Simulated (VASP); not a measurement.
# CuI (Marshite): optical spectrum

What does the band structure of CuI (Marshite) give for its optical response? The cell is of the zinc-blende type, one of the forms listed for this formula. The start is a cell from a database of measured crystal structures.

Program: VASP 6.6.1. Level of theory: PBE; plane waves and PAW (I, Cu), in the first sound run; inputs show where later runs differ. Results are calculated unless marked as measured.

The database entry behind the starting cell differs from later determinations by our own check (about 0.15 % long (mineral sample)), so it need not match the best structure at ambient conditions.

## Step 1: Starting point

Symmetry: F-43m, No. 216, cubic system. Conventional cell: a = 6.063 Å, b = 6.063 Å, c = 6.063 Å, α = 90.00°, β = 90.00°, γ = 90.00°. Nearest to I lie 4 Cu at 2.63 Å. Nearest to Cu lie 4 I at 2.63 Å. Farther neighbours and most contacts between anions are not listed.

Structure file:

```xyz
2
Lattice="0.0000 3.0315 3.0315 3.0315 0.0000 3.0315 3.0315 3.0315 0.0000" Properties=species:S:1:pos:R:3 pbc="T T T"
I     0.0000    0.0000    0.0000
Cu    4.5473    4.5473    4.5473
```

## Step 2: Ground state

The ground state comes first.

The input, INCAR:

```
SYSTEM = CuI
PREC = Accurate
ENCUT = 400
EDIFF = 1E-07
NELM = 100
ISMEAR = 0
SIGMA = 0.05
LREAL = .FALSE.
ALGO = Normal
GGA = PE
NBANDS = 15
LORBIT = 11
LWAVE = .FALSE.
LCHARG = .FALSE.
KPAR = 4
```

The input, POSCAR:

```
CuI
1.0
    0.0000000000      3.0315000000      3.0315000000
    3.0315000000      0.0000000000      3.0315000000
    3.0315000000      3.0315000000      0.0000000000
I Cu
1 1
Direct
    0.0000000000      0.0000000000      0.0000000000
    0.7500000000      0.7500000000      0.7500000000
```

The input, KPOINTS:

```
Automatic mesh
0
Gamma
6 6 6
0 0 0
```

PAW data sets: I and Cu (PBE family, release 64).

Started as:

```bash
$ mpirun -np 4 vasp_std
```

Log:

```text
[banner, memory and clock lines left out]
running    4 mpi-ranks, on    1 nodes
 distrk:  each k-point on    1 cores,    4 groups
 distr:  one band on    1 cores,    1 groups

 POSCAR found type information on POSCAR I Cu
 POSCAR found :  2 types and       2 ions
 LDA part: xc-table for (Slater+PW92), standard interpolation
 POSCAR, INCAR and KPOINTS ok, starting setup
 FFT: planning ... GRIDC
 FFT: planning ... GRID_SOFT
 FFT: planning ... GRID
 WAVECAR not read
 entering main loop
       N       E                     dE             d eps       ncg     rms          rms(c)
DAV:   1     0.861402239805E+02    0.86140E+02   -0.62748E+03   480   0.102E+03
DAV:   2    -0.884620623500E+00   -0.87025E+02   -0.79430E+02   501   0.214E+02
DAV:   3    -0.564093083197E+01   -0.47563E+01   -0.46965E+01   634   0.566E+01
DAV:   4    -0.576941312200E+01   -0.12848E+00   -0.12845E+00   573   0.911E+00
DAV:   5    -0.577581291861E+01   -0.63998E-02   -0.63996E-02   739   0.210E+00    0.523E+00
DAV:   6    -0.569897093850E+01    0.76842E-01   -0.27754E+00   508   0.457E+01    0.339E+00
DAV:   7    -0.555918241625E+01    0.13979E+00   -0.66405E-01   529   0.273E+01    0.167E+00
DAV:   8    -0.556099252005E+01   -0.18101E-02   -0.36636E-02   736   0.273E+00    0.447E-01
DAV:   9    -0.555872511401E+01    0.22674E-02   -0.93074E-03   592   0.288E+00    0.138E-01
DAV:  10    -0.555890960426E+01   -0.18449E-03   -0.60224E-04   592   0.179E-01    0.413E-02
DAV:  11    -0.555891697533E+01   -0.73711E-05   -0.18547E-04   599   0.388E-01    0.308E-02
DAV:  12    -0.555891748015E+01   -0.50482E-06   -0.14931E-05   747   0.426E-02    0.243E-02
DAV:  13    -0.555891572666E+01    0.17535E-05   -0.56871E-06   630   0.751E-02    0.661E-03
DAV:  14    -0.555891656715E+01   -0.84049E-06   -0.33920E-06   783   0.355E-02    0.476E-03
DAV:  15    -0.555891648229E+01    0.84859E-07   -0.17134E-07   540   0.112E-02
   1 F= -.55589165E+01 E0= -.55589165E+01  d E =-.423284E-14
```

The job ended after 3.2 s (4 MPI ranks of Intel Xeon 6975P-C (Granite Rapids), shared host; peak memory 0.6 GiB; 7.7 s of CPU time).

The logs omit lines about the potential files and the build; timing stands in the text.

Parts of OUTCAR (step 2):

```text
ion  position               nearest neighbor table
   1  0.000  0.000  0.000-   2 2.63   2 2.63   2 2.63   2 2.63
   2  0.750  0.750  0.750-   1 2.63   1 2.63   1 2.63   1 2.63

  LATTYP: Found a face centered cubic cell.
 ALAT       =     6.0630000000

 Subroutine GETGRP returns: Found 24 space group operations
 (whereof 24 operations were pure point group operations)

The static configuration has the point symmetry T_d .

 Found     16 irreducible k-points:

   k-points           NKPTS =     16   k-points in BZ     NKDIM =     16   number of bands    NBANDS=     15

   dimension x,y,z NGX =    28 NGY =   28 NGZ =   28
   dimension x,y,z NGXF=    56 NGYF=   56 NGZF=   56

   ENCUT  =  400.0 eV  29.40 Ry    5.42 a.u.   6.99  6.99  6.99*2*pi/ulx,y,z

   NELECT =      18.0000    total number of electrons

 k-points in reciprocal lattice and weights: Automatic mesh
   0.00000000  0.00000000  0.00000000       0.005
   0.16666667  0.00000000  0.00000000       0.037
   0.33333333  0.00000000  0.00000000       0.037
   0.50000000  0.00000000  0.00000000       0.019
   0.16666667  0.16666667  0.00000000       0.028
   0.33333333  0.16666667  0.00000000       0.111
   0.50000000  0.16666667  0.00000000       0.111
  -0.33333333  0.16666667  0.00000000       0.111
  -0.16666667  0.16666667  0.00000000       0.056
[...]
-0.33333333  0.33333333  0.16666667       0.111
  -0.33333333  0.50000000  0.16666667       0.056

 average (electrostatic) potential at core
       1 -92.3137       2 -65.8701

 E-fermi :   4.6856

 k-point     1 :       0.0000    0.0000    0.0000
  band No.  band energies     occupation
    ...
      5       2.5824      2.00000
      6       2.5824      2.00000
      7       4.4344      2.00000
      8       4.4344      2.00000
      9       4.4344      2.00000
     10       5.5734      0.00000
     11       9.3019      0.00000
     12       9.3019      0.00000
     13       9.3019      0.00000
     14      12.6094      0.00000
    ...

 k-point     2 :       0.1667    0.0000    0.0000
  band No.  band energies     occupation
    ...
      5       2.5734      2.00000
      6       2.5734      2.00000
      7       3.5672      2.00000
      8       4.2413      2.00000
      9       4.2413      2.00000
     10       6.5011      0.00000
     11       9.3055      0.00000
     12       9.6473      0.00000
     13       9.6473      0.00000
     14      13.1726      0.00000
    ...

 k-point     3 :       0.3333    0.0000    0.0000
  band No.  band energies     occupation
    ...
      5       2.5841      2.00000
      6       2.5841      2.00000
      7       2.8787      2.00000
      8       3.8950      2.00000
      9       3.8950      2.00000
     10       6.6788      0.00000
     11       9.9032      0.00000
     12       9.9032      0.00000
     13      10.8530      0.00000
     14      13.0906      0.00000
    ...

  Total        0.0566256      0.0566256      0.0566256      0.0000000      0.0000000     -0.0000000
  in kB        1.6282471      1.6282471      1.6282471      0.0000000      0.0000000     -0.0000000
  external PRESSURE =       1.6282471 kB  Pullay stress =       0.0000000 kB

  energy-cutoff  :      400.00
  volume of cell :       55.72
      direct lattice vectors                 reciprocal lattice vectors
     0.000000000  3.031500000  3.031500000    -0.164934851  0.164934851  0.164934851
     3.031500000  0.000000000  3.031500000     0.164934851 -0.164934851  0.164934851
     3.031500000  3.031500000  0.000000000     0.164934851  0.164934851 -0.164934851

 POSITION                                       TOTAL-FORCE (eV/Angst)
 -----------------------------------------------------------------------------------
      0.00000      0.00000      0.00000         0.000000      0.000000      0.000000
      4.54725      4.54725      4.54725        -0.000000     -0.000000     -0.000000
 -----------------------------------------------------------------------------------
    total drift:                               -0.000004     -0.000004     -0.000004

  FREE ENERGIE OF THE ION-ELECTRON SYSTEM (eV)
  ---------------------------------------------------
  free  energy   TOTEN  =        -5.5589164823 eV

  energy  without entropy=       -5.5589164823  energy(sigma->0) =       -5.55891648

 total charge
# of ion       s       p       d       tot
------------------------------------------
    1        1.492   2.762   0.053   4.308
    2        0.327   0.261   9.333   9.920
--------------------------------------------------
tot          1.819   3.023   9.386  14.228

[... 3 further parts left out ...]
```

The gap is read on the k-mesh alone, so it is an upper bound where the band edges lie off the mesh.

This step gave:

* free energy (TOTEN): -5.559 eV
* Fermi energy: 4.686 eV
* pressure: 0.1628 GPa
* gap on the k-mesh: 1.139 eV
* least direct gap on the k-mesh: 1.139 eV

The cell has a gap of 1.14 eV on this mesh. Spin-orbit coupling is left out, which can shift or reorder these edges.

## Step 3: Spectrum

LOPTICS sums the direct transitions; the mesh is finer and NBANDS larger than for the ground state.

Edit INCAR of step 2 so:

```diff
@@ -10,4 +10,3 @@
 GGA = PE
-NBANDS = 15
-LORBIT = 11
+NBANDS = 36
 LWAVE = .FALSE.
@@ -15 +14,4 @@
 KPAR = 4
+LOPTICS = .TRUE.
+NEDOS = 2000
+CSHIFT = 0.2
```

POSCAR is that of step 2.

The input, KPOINTS:

```
Automatic mesh
0
Gamma
10 10 10
0 0 0
```

Started as:

```bash
$ mpirun -np 4 vasp_std
```

Log:

```text
[... set-up lines as in an earlier step ...]
 entering main loop
       N       E                     dE             d eps       ncg     rms          rms(c)
DAV:   1     0.104393076024E+03    0.10439E+03   -0.50891E+03  3852   0.433E+02
DAV:   2     0.727479707722E+01   -0.97118E+02   -0.80301E+02  3804   0.135E+02
DAV:   3    -0.543720919248E+01   -0.12712E+02   -0.12181E+02  4116   0.409E+01
DAV:   4    -0.576960538085E+01   -0.33240E+00   -0.33168E+00  4160   0.660E+00
DAV:   5    -0.577925713528E+01   -0.96518E-02   -0.96501E-02  4500   0.120E+00    0.528E+00
DAV:   6    -0.571501074524E+01    0.64246E-01   -0.10902E+00  4460   0.191E+01    0.331E+00
DAV:   7    -0.556321453480E+01    0.15180E+00   -0.27604E-01  4464   0.116E+01    0.178E+00
DAV:   8    -0.556270658966E+01    0.50795E-03   -0.13775E-02  5264   0.705E-01    0.307E-01
DAV:   9    -0.556127005120E+01    0.14365E-02   -0.31974E-03  4580   0.105E+00    0.639E-02
DAV:  10    -0.556140865339E+01   -0.13860E-03   -0.18590E-04  4272   0.108E-01    0.175E-02
DAV:  11    -0.556141574932E+01   -0.70959E-05   -0.21536E-05  5268   0.647E-02    0.966E-03
DAV:  12    -0.556141739530E+01   -0.16460E-05   -0.56581E-06  4152   0.295E-02    0.362E-03
DAV:  13    -0.556141773915E+01   -0.34385E-06   -0.47798E-07  4588   0.422E-03    0.218E-03
DAV:  14    -0.556141789845E+01   -0.15931E-06   -0.93968E-08  3860   0.423E-03    0.269E-04
DAV:  15    -0.556141787242E+01    0.26035E-07   -0.85494E-09  2588   0.322E-04
   1 F= -.55614179E+01 E0= -.55614179E+01  d E =-.562854E-12
 optical routines
 imaginary and real dielectric function
 recalculating local potential from charge density
 direction            1
 direction            2
 direction            3
```

Wall time 8.4 s (4 MPI ranks); peak memory 0.88 GiB; 31 s of CPU time.

From OUTCAR (step 3):

```text
The static configuration has the point symmetry T_d .

 Found     47 irreducible k-points:

   k-points           NKPTS =     47   k-points in BZ     NKDIM =     47   number of bands    NBANDS=     36

   NELECT =      18.0000    total number of electrons

 E-fermi :   4.6492

 k-point     1 :       0.0000    0.0000    0.0000
  band No.  band energies     occupation
    ...
      5       2.5805      2.00000
      6       2.5805      2.00000
      7       4.4323      2.00000
      8       4.4323      2.00000
      9       4.4323      2.00000
     10       5.5723      0.00000
     11       9.3012      0.00000
     12       9.3012      0.00000
     13       9.3012      0.00000
     14      12.6080      0.00000
    ...

 k-point     2 :       0.1000    0.0000    0.0000
  band No.  band energies     occupation
    ...
      5       2.5761      2.00000
      6       2.5761      2.00000
      7       3.9714      2.00000
      8       4.3559      2.00000
      9       4.3559      2.00000
     10       6.0917      0.00000
     11       9.2104      0.00000
     12       9.4467      0.00000
     13       9.4467      0.00000
     14      13.1503      0.00000
    ...

  Total        0.0576410      0.0576410      0.0576410      0.0000000      0.0000000     -0.0000000
  in kB        1.6574455      1.6574455      1.6574455      0.0000000      0.0000000     -0.0000000
  external PRESSURE =       1.6574455 kB  Pullay stress =       0.0000000 kB

 POSITION                                       TOTAL-FORCE (eV/Angst)
 -----------------------------------------------------------------------------------
      0.00000      0.00000      0.00000        -0.000000     -0.000000     -0.000000
      4.54725      4.54725      4.54725         0.000000      0.000000      0.000000
 -----------------------------------------------------------------------------------
    total drift:                               -0.000004     -0.000004     -0.000004

  FREE ENERGIE OF THE ION-ELECTRON SYSTEM (eV)
  ---------------------------------------------------
  free  energy   TOTEN  =        -5.5614178724 eV

  energy  without entropy=       -5.5614178724  energy(sigma->0) =       -5.56141787

 plasma frequency squared (from intraband transitions) (eV^2)
  --------------------------------------------------------------------------------------
       0.000       0.000      -0.000
       0.000       0.000      -0.000
      -0.000      -0.000       0.000

[... 6 parts as in an earlier step ...]

[... 6 further parts left out ...]
```

These are independent-particle spectra without excitons or local fields, and fine structure depends on the mesh and on CSHIFT.

This step gave:

```
free energy (TOTEN)            : -5.561 eV
Fermi energy                   : 4.649 eV
pressure                       : 0.1657 GPa
gap on the k-mesh              : 1.140 eV
least direct gap on the k-mesh : 1.140 eV
```

The imaginary dielectric function, xx has structure finer than the step of the table below, so its rows give means over 1 eV, whole bins alone (the curve runs from 0 to 25.0 eV). Peaks (eV: height): 4.6: 7.24, 6.8: 9.29.

Absorption under the direct gap is the tail of the CSHIFT broadening, and fine structure depends on the mesh. Imaginary dielectric function, xx against photon energy; means over each step:

photon energy (eV), imaginary dielectric function, xx and a bar:
```
        1       0.43 #
        2       1.43 #####
        3       3.32 ############
        4       5.08 ###################
        5       5.80 #####################
        6       7.51 ############################
        7       8.05 ##############################
        8       3.95 ##############
        9       3.83 ##############
       10       2.44 #########
       11       1.43 #####
       12       1.25 ####
       13       1.04 ###
       14       0.86 ###
       15       0.79 ##
       16       0.62 ##
       17       0.58 ##
       18       0.45 #
       19       0.39 #
       20       0.35 #
       21       0.27 
       22       0.24 
       23       0.21 
       24       0.19
```

The real dielectric function, xx by photon energy:

```tsv
photon energy (eV)	real dielectric function, xx
0.0	6.69
0.5	6.80
1.0	7.14
1.5	7.41
2.0	7.41
2.5	7.88
3.0	7.31
3.5	6.56
4.0	8.11
4.5	5.72
5.0	4.09
5.5	5.31
6.0	4.07
6.5	2.34
7.0	-0.490
7.5	-3.06
8.0	-1.00
8.5	-0.765
9.0	-1.01
9.5	-1.75
10.0	-1.74
10.5	-1.45
11.0	-1.03
11.5	-0.680
12.0	-0.593
12.5	-0.450
13.0	-0.385
13.5	-0.319
14.0	-0.223
14.5	-0.0953
15.0	-0.159
15.5	-0.0935
16.0	-0.0197
16.5	0.0329
17.0	0.0995
17.5	0.0295
18.0	0.0959
18.5	0.164
19.0	0.206
19.5	0.245
20.0	0.262
20.5	0.281
21.0	0.304
21.5	0.347
22.0	0.393
22.5	0.389
23.0	0.442
23.5	0.432
24.0	0.449
24.5	0.475
```

(Part 1 of 4 ends here.)

[Lines on the potential files, build, host, timing and source positions are cut from VASP's logs without a mark.]

[Logs are printed without paths, hosts, clocks, repeated set-up lines and the standing remarks that a program may print on its own settings, such as how far it seeks lower states.]

[Hosts, paths, dates, database ids (printed as entryN), source tags and the programs' standing remarks are cut or masked in the printed files.]
